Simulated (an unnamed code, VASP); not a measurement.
# ZnSe (Stilleite) in two plane-wave programs, part 2 of 2

One calculation is typed for both programs; each brings its own data sets. How far apart do they land? The cell is taken from a series of runs on this material, whose earlier steps may have relaxed, scaled, displaced or heated it; both programs get it as it stands.

VASP 6.6.1 and the unnamed code.

So far: Starting point; VASP: zone-centre phonons, PBE.

## Step 3: unnamed code: zone-centre phonons, PBE

Level of this step: the unnamed code beside VASP: Kohn-Sham DFT, plane waves, PBE (unnamed code).

The unnamed code runs on its PAW soft_1 files.

The same cell, functional and mesh now go to the unnamed code, which takes its cutoff from its data sets.

File input.yaml:

```yaml
crystal:
  lattice:
    - [0.0, 2.7803250826, 2.9622657746]
    - [2.7803250826, 0.0, 2.9622657746]
    - [2.7803250826, 2.7803250826, 0.0]
  atoms:
    - { symbol: Zn, position: [0.0, 0.0, 0.0] }
    - { symbol: Se, position: [0.75, 0.75, 0.75] }
kpoints:
  mp_grid: { grid: [12, 12, 12] }
hamiltonian:
  xc: pbe
  pseudopotentials: { kind: paw, paw: { folder: soft_1 } }
scf:
  occupations: { method: fixed }
output:
  eigenvalues: true
phonons:
  method: dfpt
  dielectric: true
  rigid_motions: translations
```

Launch:

```sh
$ dft run input.yaml --threads 4 --pin off --max-ram 10240MiB --backend cpu --events-out ev --progress --plain --runs-dir out
```

Numbers of over 12 decimals in the logs are rounded to 6 here.

Log:

```text
Engine: dft, x86_64-unknown-linux-gnu
Pseudopotentials: kind: paw
Pseudopotential: Zn, paw, valence charge 12, recommended cutoff 420 eV (normal), soft_1/Zn.paw
Pseudopotential: Se, paw, valence charge 16, recommended cutoff 420 eV (normal), soft_1/Se.paw
Functional definition: PBE
  parameter kappa = 0.804
  parameter beta = 0.066725
  exchange = pbe_x(kappa = kappa, mu = beta*pi^2/3)
  correlation = pbe_c(beta = beta)
Crystal: 2 atoms, lattice volume = 45.798 Å³
Basis set: ecut = 420 eV, 909 PW (Γ), exchange–correlation on 60×60×60 points (8 copies of the dense FFT grid, shifted against one another)
Bands: 18, of which v1, the nominal top of the filled ones, is band 14 counted from 1 (13 counted from 0)
Symmetry: 8 space group operations
k-points: 868 of 1728 (irreducible under 1 space group operation, time reversal used)
Non-local potential: Zn, projectors of the file, l = 0: 2, l = 1: 2, l = 2: 3, l = 3: 1
Non-local potential: Se, projectors of the file, l = 0: 2, l = 1: 2, l = 2: 3, l = 3: 1
PAW form: soft (Blöchl's): semilocal exchange-correlation on the pseudo side does not see the compensation charge
PAW one-centre angular grid: Zn, 590 points (default); XC on 64 Gauss nodes
PAW one-centre angular grid: Se, 590 points (default); XC on 64 Gauss nodes
Initial density: superposition of atomic densities (chi_scale 0.1, normalization cell, long waves kept (reshape's long-wave potential 0.00 eV rms))
Initial wavefunctions: pseudopotential atomic-orbital guess
Functional: x = pbe(κ = 0.804, μ = 0.219515), c = pbe(β = 0.066725)
SCF iter   1: F=—  HF=-8789.864652 eV  |F-HF|=—  |Δ(HF+E_count)|=         —  Δρ=6.15e-2  dr2=1.06e0  ethr=3.10e-3  ⟨swp⟩=4.3  Hψ=74867  notcnv=0  defer=1412
preconditioner: auto → none  [insulator: Δε(μ)=1.017 eV  Ē_g=12.747 eV  n_scr=14 (ndim 8)  ℏωp=23.3 eV  f_vac=0.058  ε∞_Penn≈4.3]
SCF iter   2: F=—  HF=-8789.619941 eV  |F-HF|=—  |Δ(HF+E_count)|=   2.45e-1  Δρ=2.56e-2  dr2=2.00e-1  ethr=3.10e-3  ⟨swp⟩=3.0  Hψ=34475  notcnv=0  defer=1686
SCF iter   3: F=—  HF=-8789.533015 eV  |F-HF|=—  |Δ(HF+E_count)|=   8.69e-2  Δρ=1.23e-2  dr2=3.64e-2  ethr=7.15e-4  ⟨swp⟩=2.0  Hψ=31308  notcnv=0  defer=1676
SCF iter   4: F=—  HF=-8789.527431 eV  |F-HF|=—  |Δ(HF+E_count)|=   5.58e-3  Δρ=2.77e-3  dr2=2.03e-3  ethr=1.30e-4  ⟨swp⟩=2.0  Hψ=31304  notcnv=0  defer=1707
SCF iter   5: F=—  HF=-8789.527720 eV  |F-HF|=—  |Δ(HF+E_count)|=   2.89e-4  Δρ=1.00e-3  dr2=3.05e-4  ethr=7.25e-6  ⟨swp⟩=2.0  Hψ=25209  notcnv=0  defer=1735
SCF iter   6: F=—  HF=-8789.527800 eV  |F-HF|=—  |Δ(HF+E_count)|=   8.02e-5  Δρ=7.78e-5  dr2=2.13e-6  ethr=1.09e-6  ⟨swp⟩=2.0  Hψ=29509  notcnv=0  defer=1735
SCF iter   7: F=—  HF=-8789.527799 eV  |F-HF|=—  |Δ(HF+E_count)|=   1.76e-6  Δρ=3.56e-5  dr2=5.05e-7  ethr=7.62e-9  ⟨swp⟩=2.0  Hψ=27776  notcnv=0  defer=112
SCF iter   8: F=—  HF=-8789.527799 eV  |F-HF|=—  |Δ(HF+E_count)|=   1.28e-7  Δρ=1.29e-5  dr2=4.13e-8  ethr=1.80e-9  ⟨swp⟩=2.9  Hψ=27443  notcnv=0  defer=152
SCF iter   9: F=—  HF=-8789.527799 eV  |F-HF|=—  |Δ(HF+E_count)|=   7.60e-9  Δρ=1.36e-6  dr2=4.93e-10  ethr=1.47e-10  ⟨swp⟩=2.0  Hψ=22235  notcnv=0  defer=147
SCF iter  10: F=-8789.527799 eV  HF=-8789.527799 eV  |F-HF|=1.82e-12  |Δ(HF+E_count)|=  5.82e-11  Δρ=1.14e-7  dr2=2.43e-12  ethr=1.00e-12  ⟨swp⟩=8.7  Hψ=100859  notcnv=0
SCF 1 converged in 10 iterations: F = -8789.527799 eV  dr2 = 2.43e-12
  greatest PAW one-centre occupation: 1.000 electrons in one spin orbital (limit 2), on the Se atom at site 1 (counted from 0), in its partial waves of l = 2
NSCF: frozen V_eff on 3 k-points
DFPT response loops at Γ: preconditioner auto → none (the input reference at scf.mixing.eps_inf says where Resta's filter doesn't serve); β = 0.50; Broyden in place of MSR1
── the response to a field inside a basis, on 14×14×14 k-points: an SCF that follows is theirs, and a resumed run solves both again ──
Bands: 15, of which v1, the nominal top of the filled ones, is band 14 counted from 1 (13 counted from 0)
k-points: 735
Initial density: handed on by an earlier stage of this run
Initial wavefunctions: pseudopotential atomic-orbital guess (no wavefunctions were taken with the density)
Eigensolver: Dense (735 Hₖ)
SCF iter   1: F=—  HF=-8789.527278 eV  |F-HF|=—  |Δ(HF+E_count)|=         —  Δρ=2.81e-4  dr2=1.29e-5  ethr=1.00e-1
preconditioner: auto → none  [insulator: Δε(μ)=1.235 eV  Ē_g=9.444 eV  n_scr=14 (ndim 8)  ℏωp=23.3 eV  f_vac=0.118  ε∞_Penn≈7.1]
SCF iter   2: F=—  HF=-8789.527275 eV  |F-HF|=—  |Δ(HF+E_count)|=   2.64e-6  Δρ=3.19e-4  dr2=1.99e-5  ethr=4.61e-8
SCF iter   3: F=—  HF=-8789.527286 eV  |F-HF|=—  |Δ(HF+E_count)|=   1.06e-5  Δρ=2.87e-4  dr2=2.21e-5  ethr=4.61e-8
SCF iter   4: F=-8789.527275 eV  HF=-8789.527275 eV  |F-HF|=2.21e-8  |Δ(HF+E_count)|=   1.10e-5  Δρ=1.53e-5  dr2=5.28e-8  ethr=4.61e-8
SCF 1 converged in 4 iterations: F = -8789.527275 eV  dr2 = 5.28e-8
DFPT response loops at Γ: mixed as the last ones told, above
WARN: field response: ε∞ stands inside a basis, on 14×14×14 points; the force constants stand on the 12×12×12 k-mesh, whose period is 11.80 times the interband length at k = (0.0000, 0.0000, 0.0000), direct gap 1.156 eV, under 14: take them and everything formed from them as unconverged, and compare with a denser kpoints.mp_grid
SCF converged after 10 iterations
Free energy (F): -8789.527799 eV
Harris-Foulkes:  -8789.527799 eV  (|F-HF|=1.82e-12)
Internal energy: -8789.527799 eV  (E = F + TS)
E sigma→0 (E₀):  -8789.527799 eV
Fermi energy:    6.539922 eV
--- Per-component energies (eV) ---
  E_band       = -389.965801
  E_kinetic    = 258.110141
  E_local      = -4846.226292  (includes V_loc(G=0)·N_el)
  E_nonlocal   = 466.061160
  E_hartree    = 2241.047134
  E_xc         = -163.459382
  E_vxc        = -141.297158  (∫ρ·V_xc dr)
  E_paw        = -4028.170391  (= ΣΔE_a)
  E_vpaw       = -608.707310  (= ΣTr[D̂ρ^β])
  E_aug_tail   = -0.000607  (compensation charges beyond the density's cutoff)
  E_ewald      = -2716.889561
  E_smearing   = -0.000000  (= −TS)
  E_closure    = -0.000000  (closes the sum)
  Σ components = -8789.527799   (vs F -8789.527799, Δ=0.00e0)
--- Band table (eV; the first three rows and the last of 868) ---
  k-point 0: bands = [... 10 lower, 0.3070, 6.2774, 6.5399, 6.5399, 7.6959, 12.2850, 12.2850, 12.3102]
  k-point 1: bands = [... 10 lower, 0.3056, 5.6902, 6.3028, 6.4789, 8.3112, 12.1742, 12.4106, 12.4538]
  k-point 2: bands = [... 10 lower, 0.3028, 4.5529, 6.0908, 6.3226, 8.9687, 12.2228, 12.7175, 12.7530]
  k-point 867: bands = [... 10 lower, 0.4567, 1.2847, 5.4096, 5.7918, 8.9373, 12.6736, 13.1078, 15.0241]
--- Phonons (Γ-DFPT): 4 representative perturbations + reference, on 868 of 1728 k-points (Σ response iterations 12) ---
  k mesh reduced under 1 symmetry operation, with k and −k counted as one. Each operation leaves every solved perturbation unchanged. A smaller set is not considered because the run solves the response to a homogeneous field
  ASR residual: 1.122e-4 → 0.000e0 eV/Å²; symmetrization residual: 6.666e-6 eV/Å²
  ASR residual per site (eV/Å²): 5.58e-5 1.12e-4
  Γ frequencies (cm⁻¹): 0.00 0.00 0.00 201.59 201.59 206.34
  ε∞ (high-frequency dielectric tensor):
        7.255384    -0.000000     0.000000
       -0.000000     7.255384     0.000000
        0.000000     0.000000     7.478409
  ε⁰ (static dielectric tensor: ions relaxed, cell fixed):
       10.209074    -0.000000     0.000000
       -0.000000    10.209074     0.000000
        0.000000     0.000000    10.893843
  ε⁰ − ε∞ (ionic part):
        2.953690     0.000000     0.000000
        0.000000     2.953690     0.000000
        0.000000     0.000000     3.415434
  softest optical mode at Γ: 201.59 cm⁻¹; the repairs (sum rule, projections) moved no ω² at Γ by more than (0.74 cm⁻¹)²
  Born effective charges Z* (e; rows j = field, columns β = displacement):
    site 0:
         1.99896    0.00000    0.00000
         0.00000    1.99896   -0.00000
         0.00000   -0.00000    2.20020
    site 1:
        -1.99896    0.00000   -0.00000
         0.00000   -1.99896    0.00000
        -0.00000    0.00000   -2.20020
  Z* charge neutrality: 1.067e-3 e pre-enforcement
  solved inside a basis spanned on kpoints, on 14×14×14 k-points transformed towards the longest dipole: ε∞ is read to err by 2.0e-2, Z* by 1.8e-2 e (field_mesh: kpoints solves on kpoints); Z* is corrected for what the basis lacks
  optical modes at Γ without the LO–TO term, one row a degenerate level:
      ω (cm⁻¹)  modes    IR ((D/Å)²/amu)
        201.59      2             5.1547
        206.34      1             3.1225
  optical modes at Γ + LO–TO along q̂ = [1.0000, 0.0000, 0.0000]:
      ω (cm⁻¹)  modes    IR ((D/Å)²/amu)
        201.59      1             2.5774
        206.34      1             3.1225
        239.13      1             2.5774
  optical modes at Γ + LO–TO along q̂ = [0.0000, 1.0000, 0.0000]:
      ω (cm⁻¹)  modes    IR ((D/Å)²/amu)
        201.59      1             2.5774
        206.34      1             3.1225
        239.13      1             2.5774
  optical modes at Γ + LO–TO along q̂ = [0.0000, 0.0000, 1.0000]:
      ω (cm⁻¹)  modes    IR ((D/Å)²/amu)
        201.59      2             5.1547
        249.04      1             3.1225
```

It took 6.4 min on 4 threads of AMD EPYC (Zen 3), shared host; peak memory 3.4 GiB.

## Step 4: Differences

Known differences besides the potentials themselves: fixed occupations in the unnamed code, narrow Gaussian smearing in VASP; VASP's response is taken on the typed mesh, the unnamed code refines its own for the field response alone; the data sets hold 28 valence electrons in the unnamed code (on its PAW soft_1 files) and 18 in VASP; the cutoff is 420 eV in the unnamed code and 500 eV in VASP. Total energies have different zeros and are not compared.

Compared:

```
                                     quantity  unnamed  VASP  difference
                                        ε∞ xx    7.26   7.35     -1.26 %
                                        ε∞ yy    7.26   7.35     -1.26 %
                                        ε∞ zz    7.48   7.51     -0.39 %
Born charge of Zn1 (mean of the diagonal) (e)    2.07   2.08       -0.01
Born charge of Se2 (mean of the diagonal) (e)   -2.07  -2.08       +0.01
                   optical mode 1 to 2 (cm⁻¹)   201.6  203.4     -0.88 %
                        optical mode 3 (cm⁻¹)   206.3  208.8     -1.19 %
```

Modes are paired by rising frequency, not by their patterns, so a pair may set unlike modes beside each other; they are those without the splitting of longitudinal modes.

## Step 5: Results

```json
{"r.m.s. difference of the optical zone-centre modes, each program's sorted by frequency (zone-centre phonons, PBE)": "2.0 cm⁻¹", "difference in ε∞ xx (zone-centre phonons, PBE)": "-1.3 %"}
```

**Reading.** The r.m.s. difference of the optical zone-centre modes, each program's sorted by frequency is 2.0 cm⁻¹ (zone-centre phonons, PBE). The data sets hold unlike numbers of valence electrons (28 in the unnamed code and 18 in VASP), so part of the differences may come from the potentials. Among the rows given in per cent, the largest difference of the zone-centre phonons, PBE pair is in ε∞ xx, -1.3 %. How closely two codes agree says nothing of how well the functional describes the real material.

[Lines on the potential files, build, host, timing and source positions are cut from VASP's logs without a mark.]

[Logs are printed without paths, hosts, clocks, repeated set-up lines and the standing remarks that a program may print on its own settings, such as how far it seeks lower states.]

[Hosts, paths, dates, database ids (printed as entryN), source tags and the programs' standing remarks are cut or masked in the printed files.]

[VASP runs that did not converge can be left out without a line of their own.]
